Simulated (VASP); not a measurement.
# TeAs (R-3m) in VASP: notebook, part 2 of 3

VASP 6.6.1.

## 3. Single point, PBEsol

Contents of INCAR:

```
SYSTEM = TeAs
PREC = Accurate
ENCUT = 520
EDIFF = 1E-6
ISMEAR = 0
SIGMA = 0.15
LREAL = .False.
LASPH = .True.
NELM = 100
ALGO = Normal
ISIF = 2
LWAVE = .False.
LCHARG = .False.
GGA = PS
NBANDS = 12
```

Contents of KPOINTS:

```
Automatic mesh
0
Gamma
  16 16 16
  0 0 0
```

Contents of POSCAR:

```
TeAs
1.0
   -0.1418821080      2.8984487769      2.8984487769
    2.8984487769     -0.1418821080      2.8984487769
    2.8984487769      2.8984487769     -0.1418821080
Te As
1 1
Direct
    0.5000000000      0.5000000000      0.5000000000
    0.0000000000      0.0000000000      0.0000000000
```

Potentials or basis: VASP PAW PBE potentials, release 64 (Te, As).

Run with:

```console
$ cat potpaw_PBE.64/Te/POTCAR potpaw_PBE.64/As/POTCAR > POTCAR
$ mpirun -np 1 vasp_std > vasp.out
```

OUTCAR:

```text
SYSTEM = TeAs
   PREC = Accurate
   ENCUT = 520
   EDIFF = 1E-6
   ISMEAR = 0
   LREAL = .False.
   LASPH = .True.
   NELM = 100
   ISIF = 2
   GGA = PS

 ion  position               nearest neighbor table
   1  0.500  0.500  0.500-   2 2.97   2 2.97   2 2.97   2 2.97   2 2.97   2 2.97
   2  0.000  0.000  0.000-   1 2.97   1 2.97   1 2.97   1 2.97   1 2.97   1 2.97

  LATTYP: Found a trigonal (rhomboedric) cell.
 ALAT       =     4.1014803617
 COS(alpha) =     0.4505091948

  Lattice vectors:

 A1 = (  -0.1418821080,   2.8984487769,   2.8984487769)
 A2 = (   2.8984487769,  -0.1418821080,   2.8984487769)
 A3 = (   2.8984487769,   2.8984487769,  -0.1418821080)

Analysis of symmetry for initial positions (statically):
=====================================================================
 Subroutine PRICEL returns:
 Original cell was already a primitive cell.

 Routine SETGRP: Setting up the symmetry group for a
 trigonal (rhombohedral) supercell.

 Subroutine GETGRP returns: Found 12 space group operations
 (whereof 12 operations were pure point group operations)
 out of a pool of 12 trial point group operations.

The static configuration has the point symmetry D_3d.

Analysis of symmetry for dynamics (positions and initial velocities):
=====================================================================
 Subroutine PRICEL returns:
 Original cell was already a primitive cell.

 Routine SETGRP: Setting up the symmetry group for a
 trigonal (rhombohedral) supercell.

 Subroutine GETGRP returns: Found 12 space group operations
 (whereof 12 operations were pure point group operations)
 out of a pool of 12 trial point group operations.

The dynamic configuration has the point symmetry D_3d.

 Subroutine INISYM returns: Found 12 space group operations
 (whereof 12 operations are pure point group operations),
 and found     1 'primitive' translations

----------------------------------------------------------------------------------------

                                     Primitive cell

  volume of cell :      52.2728
[... 119 lines left out ...]
   LRPA    =     F    only Hartree local field effects (RPA)
 non-spin polarized calculation
 Gauss-broadening in eV      SIGMA  =   0.15
  energy-cutoff  :      520.00
  volume of cell :       52.27
 maximum number of plane-waves:      1423
   NGX = 15   NGY = 15   NGZ = 15

 number of electron      11.0000001 magnetization

 Free energy of the ion-electron system (eV)
  ---------------------------------------------------
  ext. energy  EPLUGINS =         0.00000000
  ---------------------------------------------------
  free energy    TOTEN  =        -8.47364479 eV

  energy without entropy =       -8.46231838  energy(sigma->0) =       -8.46798158

 E-fermi :   6.2140     XC(G=0):  -9.9222

 val. band max:        6.2120980448   @ k =  -0.3125   0.3750   0.2500
 cond. band min:       6.2177109545   @ k =  -0.3125   0.3750   0.1250
 fundamental gap:      0.0056129096
 Fermi energy:         6.2139515805

 k-point     1 :       0.0000    0.0000    0.0000
  band No.  band energies     occupation
      1      -7.9378      2.00000
      2      -0.8149      2.00000
      3       3.4645      2.00000
      4       3.4645      2.00000
      5       4.2255      2.00000
      6       8.3740      0.00000
      7       8.7296      0.00000
      8       8.7296      0.00000
      9      10.8768      0.00000
     10      10.8768      0.00000
     11      11.9663      0.00000
     12      13.2978      0.00000
[... 331 lines left out ...]
 k-point    24 :      -0.0625    0.0625    0.0000
  band No.  band energies     occupation
      1      -7.8286      2.00000
      2      -1.2013      2.00000
      3       3.3515      2.00000
      4       3.8185      2.00000
      5       4.2421      2.00000
      6       7.8371      0.00000
      7       8.1371      0.00000
      8       8.7344      0.00000
      9      10.8708      0.00000
     10      11.1803      0.00000
     11      12.1569      0.00000
     12      13.5512      0.00000

 [... further k-points ...]

------------------------ aborting loop because EDIFF is reached ----------------------------------------

  FORCE on cell =-STRESS in cart. coord.  units (eV):
  Direction    XX          YY          ZZ          XY          YZ          ZX
  --------------------------------------------------------------------------------------
  -------------------------------------------------------------------------------------
  Total       -0.9835871     -0.9835871     -0.9835871      0.1629683      0.1629683      0.1629683
  in kB      -30.1472629    -30.1472629    -30.1472629      4.9950315      4.9950315      4.9950315
  external PRESSURE =     -30.1472629 kB  Pullay stress =       0.0000000 kB

 VOLUME and BASIS-vectors are now :
 -----------------------------------------------------------------------------
  energy-cutoff  :      520.00
  volume of cell :       52.27
      direct lattice vectors                 reciprocal lattice vectors
    -0.141882108  2.898448777  2.898448777    -0.160329653  0.168581915  0.168581915
     2.898448777 -0.141882108  2.898448777     0.168581915 -0.160329653  0.168581915
     2.898448777  2.898448777 -0.141882108     0.168581915  0.168581915 -0.160329653

 POSITION                                       TOTAL-FORCE (eV/Angst)
 -----------------------------------------------------------------------------------
      2.82751      2.82751      2.82751         0.000000      0.000000      0.000000
      0.00000      0.00000      0.00000         0.000000      0.000000     -0.000000
 -----------------------------------------------------------------------------------
    total drift:                                0.000000     -0.000000     -0.000000

  FREE ENERGIE OF THE ION-ELECTRON SYSTEM (eV)
  ---------------------------------------------------
  free  energy   TOTEN  =        -8.4736447851 eV

  energy  without entropy=       -8.4623183804  energy(sigma->0) =       -8.46798158
```

OSZICAR:

```text
N       E                     dE             d eps       ncg     rms          rms(c)
DAV:   1     0.283546197067E+02    0.28355E+02   -0.42317E+03 10008   0.723E+02
DAV:   2    -0.680706382985E+01   -0.35162E+02   -0.33363E+02 13572   0.112E+02
DAV:   3    -0.847394234324E+01   -0.16669E+01   -0.16465E+01 12524   0.239E+01
DAV:   4    -0.849088345777E+01   -0.16941E-01   -0.16937E-01 11692   0.290E+00
DAV:   5    -0.849115217743E+01   -0.26872E-03   -0.26872E-03 12432   0.387E-01    0.782E+00
DAV:   6    -0.847383706870E+01    0.17315E-01   -0.74982E-02 11268   0.965E-01    0.468E+00
DAV:   7    -0.847391214339E+01   -0.75075E-04   -0.15618E-02 12192   0.607E-01    0.998E-01
DAV:   8    -0.847364935028E+01    0.26279E-03   -0.26078E-03 11076   0.226E-01    0.189E-01
DAV:   9    -0.847364609527E+01    0.32550E-05   -0.20281E-04 12336   0.906E-02    0.542E-02
DAV:  10    -0.847364503123E+01    0.10640E-05   -0.64071E-06 11904   0.159E-02    0.140E-02
DAV:  11    -0.847364478508E+01    0.24615E-06   -0.26998E-06  9068   0.705E-03
   1 F= -.84736448E+01 E0= -.84679816E+01  d E =-.113264E-01
```

Wall time 2.4 min (1 thread of Intel Xeon Platinum 8488C (Sapphire Rapids), shared host); peak memory 0.41 GiB.

What came out:

```yaml
Free_energy: -8.4736 eV
Pressure: -3.0 GPa
Band_gap_on_the_k_mesh: zero (an odd number of electrons rules out a gap without spin polarisation)
```

Stress tensor (GPa, compression positive):
```
-3.01  0.50  0.50
 0.50 -3.01  0.50
 0.50  0.50 -3.01
```

Caveat: the cell stands under tension; the PAW data sets were made with another functional, which shifts forces and pressure a little; spin-orbit coupling is left out, which moves the levels of the heavy elements.

(Continued in part 3 of 3.)
